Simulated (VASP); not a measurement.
# MnGe (P2_13) in VASP: single point with PBEsol

Aim: the single point of MnGe with PBEsol.

All numbers are computed with VASP 6.6.1; they aren't measurements. Logs are shortened: lines on timing, memory, paths and dates and some standing lists are left out, and cuts for length are marked.

### 1 The cell of the first run

Symmetry: P2_13, No. 198, cubic system. Conventional cell: a = 4.848 Å, b = 4.848 Å, c = 4.848 Å, α = 90.00°, β = 90.00°, γ = 90.00°. Within 3.3 Å of Mn (site symmetry 3) lie 7 Ge at 2.47 to 2.71 Å and 6 Mn at 2.97 Å. Within 3.3 Å of Ge (site symmetry 3) lie 7 Mn at 2.47 to 2.71 Å and 6 Ge at 3.00 Å.

### 2 Single point, PBEsol, collinear spin, ferromagnetic start

The input, INCAR:

```
PREC = Accurate ; ENCUT = 520
EDIFF = 1E-6 ; ISMEAR = -1
SIGMA = 0.1 ; LREAL = False
LASPH = True ; NELM = 150
ALGO = Normal ; ISIF = 2
LWAVE = False ; LCHARG = True
ISPIN = 2 ; MAGMOM = 4 4 4 4 0 0 0 0
LORBIT = 11 ; LMAXMIX = 4
GGA = PS ; LELF = True
LVHAR = True ; NBANDS = 68
```

The input, KPOINTS:

```
regular mesh
0
Gamma
  6 6 6
```

The input, POSCAR:

```
MnGe
1.0
    4.8477849483      0.0000000000      0.0000000000
    0.0000000000      4.8477849483      0.0000000000
    0.0000000000      0.0000000000      4.8477849483
Mn Ge
4 4
Direct
    0.6371118200      0.1371118200      0.3628881800
    0.1371118200      0.3628881800      0.6371118200
    0.3628881800      0.6371118200      0.1371118200
    0.8628881800      0.8628881800      0.8628881800
    0.3423633700      0.8423633700      0.6576366300
    0.8423633700      0.6576366300      0.3423633700
    0.6576366300      0.3423633700      0.8423633700
    0.1576366300      0.1576366300      0.1576366300
```

Potentials or basis: VASP PAW PBE potentials, release 64 (Mn_pv, Ge_d).

Started as:

```bash
> cat potpaw_PBE.64/Mn_pv/POTCAR potpaw_PBE.64/Ge_d/POTCAR > POTCAR
> mpirun -np 1 vasp_std > vasp.out
```

OUTCAR:

```text
PREC = Accurate
   ENCUT = 520
   EDIFF = 1E-6
   ISMEAR = -1
   LREAL = False
   LASPH = True
   NELM = 150
   ISIF = 2
   ISPIN = 2
   LORBIT = 11
   GGA = PS

 ion  position               nearest neighbor table
   1  0.637  0.137  0.363-   5 2.47   6 2.53   7 2.53   8 2.53   8 2.71   6 2.71   7 2.71   4 2.97
                             4 2.97   2 2.97   2 2.97   3 2.97   3 2.97
   2  0.137  0.363  0.637-   6 2.47   5 2.53   7 2.53   8 2.53   7 2.71   8 2.71   5 2.71   3 2.97
                             3 2.97   1 2.97   1 2.97   4 2.97   4 2.97
   3  0.363  0.637  0.137-   7 2.47   6 2.53   5 2.53   8 2.53   8 2.71   5 2.71   6 2.71   4 2.97
                             2 2.97   4 2.97   2 2.97   1 2.97   1 2.97
   4  0.863  0.863  0.863-   8 2.47   6 2.53   7 2.53   5 2.53   6 2.71   7 2.71   5 2.71   1 2.97
                             3 2.97   3 2.97   1 2.97   2 2.97   2 2.97
   5  0.342  0.842  0.658-   1 2.47   2 2.53   3 2.53   4 2.53   4 2.71   2 2.71   3 2.71
   6  0.842  0.658  0.342-   2 2.47   1 2.53   3 2.53   4 2.53   3 2.71   4 2.71   1 2.71
   7  0.658  0.342  0.842-   3 2.47   2 2.53   1 2.53   4 2.53   4 2.71   1 2.71   2 2.71
   8  0.158  0.158  0.158-   4 2.47   2 2.53   3 2.53   1 2.53   2 2.71   3 2.71   1 2.71

  LATTYP: Found a simple cubic cell.
 ALAT       =     4.8477849483

  Lattice vectors:

 A1 = (   4.8477849483,   0.0000000000,   0.0000000000)
 A2 = (   0.0000000000,   4.8477849483,   0.0000000000)
 A3 = (   0.0000000000,   0.0000000000,   4.8477849483)

Analysis of symmetry for initial positions (statically):
=====================================================================
 Subroutine PRICEL returns:
 Original cell was already a primitive cell.

 Routine SETGRP: Setting up the symmetry group for a
 simple cubic supercell.

 Subroutine GETGRP returns: Found 12 space group operations
 (whereof  3 operations were pure point group operations)
 out of a pool of 48 trial point group operations.

The static configuration has the point symmetry C_3 .
 The point group associated with its full space group is T   .

Analysis of symmetry for dynamics (positions and initial velocities):
=====================================================================
 Subroutine PRICEL returns:
 Original cell was already a primitive cell.

 Routine SETGRP: Setting up the symmetry group for a
 simple cubic supercell.

 Subroutine GETGRP returns: Found 12 space group operations
 (whereof  3 operations were pure point group operations)
 out of a pool of 48 trial point group operations.

The dynamic configuration has the point symmetry C_3 .
 The point group associated with its full space group is T   .

Analysis of structural, dynamic, and magnetic symmetry:
=====================================================================
 Subroutine PRICEL returns:
[... 169 lines left out ...]

 E-fermi :   8.4112     XC(G=0): -12.6877

 val. band max:        8.4092910735   @ k =  -0.3333   0.5000   0.1667
 cond. band min:       8.4167529560   @ k =   0.5000   0.5000   0.0000
 fundamental gap:      0.0074618825
 Fermi energy:         8.4111637639

 spin component 1

 k-point     1 :       0.0000    0.0000    0.0000
  band No.  band energies     occupation
      1     -40.4017      1.00000
      2     -40.4017      1.00000
      3     -40.4017      1.00000
      4     -40.3646      1.00000
      5     -40.3488      1.00000
      6     -40.3488      1.00000
[... 1645 lines left out ...]
     65      13.3754      0.00000
     66      13.3754      0.00000
 Fermi energy:         8.4111637639

 spin component 2

 k-point     1 :       0.0000    0.0000    0.0000
  band No.  band energies     occupation
      1     -38.0329      1.00000
      2     -38.0329      1.00000
      3     -38.0329      1.00000
      4     -37.9906      1.00000
      5     -37.9744      1.00000
      6     -37.9744      1.00000
[... 1645 lines left out ...]
     65      13.7857      0.00000
     66      13.7857      0.00000
 [bands above 66 left out]

------------------------ aborting loop because EDIFF is reached ----------------------------------------

  FORCE on cell =-STRESS in cart. coord.  units (eV):
  Direction    XX          YY          ZZ          XY          YZ          ZX
  --------------------------------------------------------------------------------------
  -------------------------------------------------------------------------------------
  Total       -9.2568098     -9.2568098     -9.2568098     -0.0000000      0.0000000      0.0000000
  in kB     -130.1792865   -130.1792865   -130.1792865     -0.0000000      0.0000000      0.0000000
  external PRESSURE =    -130.1792865 kB  Pullay stress =       0.0000000 kB

 VOLUME and BASIS-vectors are now :
 -----------------------------------------------------------------------------
  energy-cutoff  :      520.00
  volume of cell :      113.93
      direct lattice vectors                 reciprocal lattice vectors
     4.847784948  0.000000000  0.000000000     0.206279777  0.000000000  0.000000000
     0.000000000  4.847784948  0.000000000     0.000000000  0.206279777  0.000000000
     0.000000000  0.000000000  4.847784948     0.000000000  0.000000000  0.206279777

 POSITION                                       TOTAL-FORCE (eV/Angst)
 -----------------------------------------------------------------------------------
      3.08858      0.66469      1.75920        -0.123229     -0.123229      0.123229
      0.66469      1.75920      3.08858        -0.123229      0.123229     -0.123229
      1.75920      3.08858      0.66469         0.123229     -0.123229     -0.123229
      4.18310      4.18310      4.18310         0.123229      0.123229      0.123229
      1.65970      4.08360      3.18808        -0.006645     -0.006645      0.006645
      4.08360      3.18808      1.65970        -0.006645      0.006645     -0.006645
      3.18808      1.65970      4.08360         0.006645     -0.006645     -0.006645
      0.76419      0.76419      0.76419         0.006645      0.006645      0.006645
 -----------------------------------------------------------------------------------
    total drift:                                0.000001      0.000002      0.000000

  FREE ENERGIE OF THE ION-ELECTRON SYSTEM (eV)
  ---------------------------------------------------
  free  energy   TOTEN  =       -59.5374587136 eV

  energy  without entropy=      -59.3871826786  energy(sigma->0) =      -59.46232070

 total charge

# of ion       s       p       d       tot
------------------------------------------
    1        0.275   6.266   5.154  11.694
    2        0.275   6.266   5.154  11.694
    3        0.275   6.266   5.154  11.694
    4        0.275   6.266   5.154  11.694
    5        1.124   1.193  10.075  12.393
    6        1.124   1.193  10.075  12.393
    7        1.124   1.193  10.075  12.393
    8        1.124   1.193  10.075  12.393
--------------------------------------------------
tot          5.594  29.837  60.917  96.348

 magnetization (x)

# of ion       s       p       d       tot
------------------------------------------
    1        0.001   0.000   2.243   2.244
    2        0.001   0.000   2.243   2.244
    3        0.001   0.000   2.243   2.244
    4        0.001   0.000   2.243   2.244
    5       -0.026  -0.121   0.003  -0.144
    6       -0.026  -0.121   0.003  -0.144
    7       -0.026  -0.121   0.003  -0.144
    8       -0.026  -0.121   0.003  -0.144
--------------------------------------------------
tot         -0.099  -0.483   8.986   8.404
```

stdout:

```text
POSCAR found type information on POSCAR MnGe
 POSCAR found :  2 types and       8 ions
 scaLAPACK will be used
 -----------------------------------------------------------------------------
|                                                                             |
|                                                                             |
|     You enforced a specific xc type in the INCAR file but a different       |
|     I HOPE YOU KNOW WHAT YOU ARE DOING!                                     |
|                                                                             |
 -----------------------------------------------------------------------------

 LDA part: xc-table for (Slater+PW92), standard interpolation
 POSCAR, INCAR and KPOINTS ok, starting setup
 FFT: planning ... GRIDC
 FFT: planning ... GRID_SOFT
 FFT: planning ... GRID
 WAVECAR not read
 entering main loop
```

Run time: 7.6 min. Hardware: 1 thread of Intel Xeon 8259CL, shared host; peak memory 0.41 GiB.

Results:

```yaml
Free_energy: -59.5375 eV
Pressure: -13.0 GPa
Largest_force: 0.213 eV/Å
Net_moment: 8.28 μB per cell
Site_moments: Mn +2.24; Ge -0.14 μB
Valence_electrons_inside_the_program's_atomic_spheres: Mn 11.69; Ge 12.39
```

Forces in eV/Å, atoms in the order of the input:
```
Mn  -0.123 -0.123  0.123
Mn  -0.123  0.123 -0.123
Mn   0.123 -0.123 -0.123
Mn   0.123  0.123  0.123
Ge  -0.007 -0.007  0.007
Ge  -0.007  0.007 -0.007
Ge   0.007 -0.007 -0.007
Ge   0.007  0.007  0.007
```

Caveat: the PAW data sets were made with another functional, which shifts forces and pressure a little.
